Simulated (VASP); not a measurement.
# NaWO3 (P4/mmm) in VASP: a series of runs, part 2 of 2

VASP 6.6.1. Earlier steps stand in the parts before.

### 3 Single point, r2SCAN (strain +0.000 along x and y, +0.080 along z)

POSCAR reads:

```
NaWO3
1.0
    3.8500000000      0.0000000000      0.0000000000
    0.0000000000      3.8500000000      0.0000000000
    0.0000000000      0.0000000000      4.1580000000
Na W O
1 1 3
Direct
    0.0000000000      0.0000000000      0.0000000000
    0.5000000000      0.5000000000      0.5000000000
    0.5000000000      0.5000000000      0.0000000000
    0.0000000000      0.5000000000      0.5000000000
    0.5000000000      0.0000000000      0.5000000000
```

INCAR.step1 reads:

```
PREC = Accurate ; ENCUT = 520
ISMEAR = 0 ; SIGMA = 0.15
LREAL = F ; LASPH = T
NELM = 80 ; NBANDS = 28
GGA = PE ; ALGO = Normal
EDIFF = 1E-4 ; LWAVE = T
LCHARG = F
```

INCAR.step2 reads:

```
PREC = Accurate ; ENCUT = 520
EDIFF = 1E-7 ; ISMEAR = 0
SIGMA = 0.15 ; LREAL = F
LASPH = T ; NELM = 80
ALGO = Normal ; ISIF = 2
LWAVE = F ; LCHARG = F
METAGGA = R2SCAN ; LMIXTAU = T
NBANDS = 28 ; ISTART = 1
```

KPOINTS reads:

```
Automatic mesh
0
Gamma
  12 12 12
```

Potentials or basis: VASP PAW PBE potentials, release 64 (Na_pv, W_sv, O).

Run with:

```bash
$ cat potpaw_PBE.64/Na_pv/POTCAR potpaw_PBE.64/W_sv/POTCAR potpaw_PBE.64/O/POTCAR > POTCAR
$ cp INCAR.step1 INCAR
$ mpirun -np 1 vasp_std > vasp.out
$ cp INCAR.step2 INCAR
$ mpirun -np 1 vasp_std > vasp.out
```

OUTCAR:

```text
PREC = Accurate
   ENCUT = 520
   EDIFF = 1E-7
   ISMEAR = 0
   LREAL = F
   LASPH = T
   NELM = 80
   ISIF = 2
   METAGGA = R2SCAN
   ISTART = 1

 ion  position               nearest neighbor table
   1  0.000  0.000  0.000-
   2  0.500  0.500  0.500-   4 1.93   5 1.93   5 1.93   4 1.93   3 2.08   3 2.08
   3  0.500  0.500  0.000-   2 2.08   2 2.08
   4  0.000  0.500  0.500-   2 1.93   2 1.93
   5  0.500  0.000  0.500-   2 1.93   2 1.93

  LATTYP: Found a simple tetragonal cell.
 ALAT       =     3.8500000000
 C/A-ratio  =     1.0800000000

  Lattice vectors:

 A1 = (   3.8500000000,   0.0000000000,   0.0000000000)
 A2 = (   0.0000000000,   3.8500000000,   0.0000000000)
 A3 = (   0.0000000000,   0.0000000000,   4.1580000000)

Analysis of symmetry for initial positions (statically):
=====================================================================
 Subroutine PRICEL returns:
 Original cell was already a primitive cell.

 Routine SETGRP: Setting up the symmetry group for a
 simple tetragonal supercell.

 Subroutine GETGRP returns: Found 16 space group operations
 (whereof 16 operations were pure point group operations)
 out of a pool of 16 trial point group operations.

The static configuration has the point symmetry D_4h.

Analysis of symmetry for dynamics (positions and initial velocities):
=====================================================================
 Subroutine PRICEL returns:
 Original cell was already a primitive cell.

 Routine SETGRP: Setting up the symmetry group for a
 simple tetragonal supercell.

 Subroutine GETGRP returns: Found 16 space group operations
 (whereof 16 operations were pure point group operations)
 out of a pool of 16 trial point group operations.

The dynamic configuration has the point symmetry D_4h.

[... 116 lines left out ...]
   NUPDOWN=      -1.0000    fix difference up-down
   EMIN   =  10.00;   EMAX   =-10.00  energy-range for DOS
   EFERMI =   0.00;   METHOD = LEGACY
   ISMEAR =     0;   SIGMA  =   0.15  broadening in eV -4-tet -1-fermi 0-gaus
   EFERMI_NEDOS =   21; number of points for ismear=-14 and -15
   IALGO  =     38    algorithm
   IMIX   =      4    mixing-type and parameters
     AMIX     =   0.40;   BMIX     =  1.00
     AMIX_MAG =   1.60;   BMIX_MAG =  1.00
  volume/ion in A,a.u.               =      12.33        83.18
  Fermi-wavevector in a.u.,A,eV,Ry     =   1.405490  2.655991 26.876973  1.975402
  Thomas-Fermi vector in A             =   2.527946
   LORBIT       =      0    0 simple, 1 ext, 2 COOP (PROOUT), +10 PAW based schemes
   METAGGA = R2SCAN    functional components
   LHFCALC =     F    Hartree Fock is set to
   AEXX    =    0.0000 exact exchange contribution
   IVDW    =     0    specifies the selected vdW correction
   LEPSILON=     F    determine dielectric tensor
   LRPA    =     F    only Hartree local field effects (RPA)
 non-spin polarized calculation
 Gauss-broadening in eV      SIGMA  =   0.15
  energy-cutoff  :      520.00
  volume of cell :       61.63
 maximum number of plane-waves:      1696
 NGX is ok and might be reduce to    30
   NGX = 15   NGY = 15   NGZ = 15

 number of electron      39.0000037 magnetization

 Free energy of the ion-electron system (eV)
  ---------------------------------------------------
  ext. energy  EPLUGINS =         0.00000000
  ---------------------------------------------------
  free energy    TOTEN  =       -83.91195624 eV

  energy without entropy =      -83.90016664  energy(sigma->0) =      -83.90606144

 E-fermi :   5.2901     XC(G=0): -11.2260

 val. band max:        5.2808579945   @ k =   0.1667   0.0833   0.1667
 cond. band min:       5.2978093900   @ k =   0.0833   0.0833   0.2500
 fundamental gap:      0.0169513955
 Fermi energy:         5.2901180654

 k-point     1 :       0.0000    0.0000    0.0000
  band No.  band energies     occupation
      1     -73.1341      2.00000
      2     -36.6876      2.00000
      3     -36.6876      2.00000
      4     -36.5588      2.00000
      5     -20.1909      2.00000
      6     -20.1603      2.00000
[... 733 lines left out ...]
     27      14.6210      0.00000
     28      15.1018      0.00000

 [... further k-points ...]
[... 5 lines left out ...]
  --------------------------------------------------------------------------------------
  -------------------------------------------------------------------------------------
  Total       -0.0331850     -0.0331850     -8.9976284      0.0000000      0.0000000      0.0000000
  in kB       -0.8626736     -0.8626736   -233.9013310      0.0000000      0.0000000      0.0000000
  external PRESSURE =     -78.5422260 kB  Pullay stress =       0.0000000 kB

 VOLUME and BASIS-vectors are now :
 -----------------------------------------------------------------------------
  energy-cutoff  :      520.00
  volume of cell :       61.63
      direct lattice vectors                 reciprocal lattice vectors
     3.850000000  0.000000000  0.000000000     0.259740260  0.000000000  0.000000000
     0.000000000  3.850000000  0.000000000     0.000000000  0.259740260  0.000000000
     0.000000000  0.000000000  4.158000000     0.000000000  0.000000000  0.240500241

 POSITION                                       TOTAL-FORCE (eV/Angst)
 -----------------------------------------------------------------------------------
      0.00000      0.00000      0.00000         0.000000      0.000000      0.000000
      1.92500      1.92500      2.07900         0.000000      0.000000      0.000000
      1.92500      1.92500      0.00000         0.000000      0.000000      0.000000
      0.00000      1.92500      2.07900         0.000000      0.000000      0.000000
      1.92500      0.00000      2.07900         0.000000      0.000000      0.000000
 -----------------------------------------------------------------------------------
    total drift:                                0.000000      0.000000     -0.000000

  FREE ENERGIE OF THE ION-ELECTRON SYSTEM (eV)
  ---------------------------------------------------
  free  energy   TOTEN  =       -83.9119562377 eV

  energy  without entropy=      -83.9001666364  energy(sigma->0) =      -83.90606144
```

It took 9.6 min on 1 thread of AMD EPYC 9R45 (Zen 5), shared host; peak memory 0.37 GiB.

What came out:

- Free energy: -83.9120 eV
- Pressure: -7.9 GPa
- Band gap on the k mesh: zero (an odd number of electrons rules out a gap without spin polarisation)

Stress tensor (GPa, compression positive):
```
 -0.09   0.00   0.00
  0.00  -0.09   0.00
  0.00   0.00 -23.39
```

Caveat: the cell differs from its parent crystal (strain +0.000 along x and y, +0.080 along z); the stress differs along the axes, from -23 to -0 GPa; the PAW data sets were made with another functional, which shifts forces and pressure a little; spin-orbit coupling is left out, which moves the levels of the heavy elements; an odd number of electrons without spin polarisation forces a metal; a magnetic or distorted state may lie lower.

The gap in the log of VASP goes by the Fermi energy; the results here count the filled bands.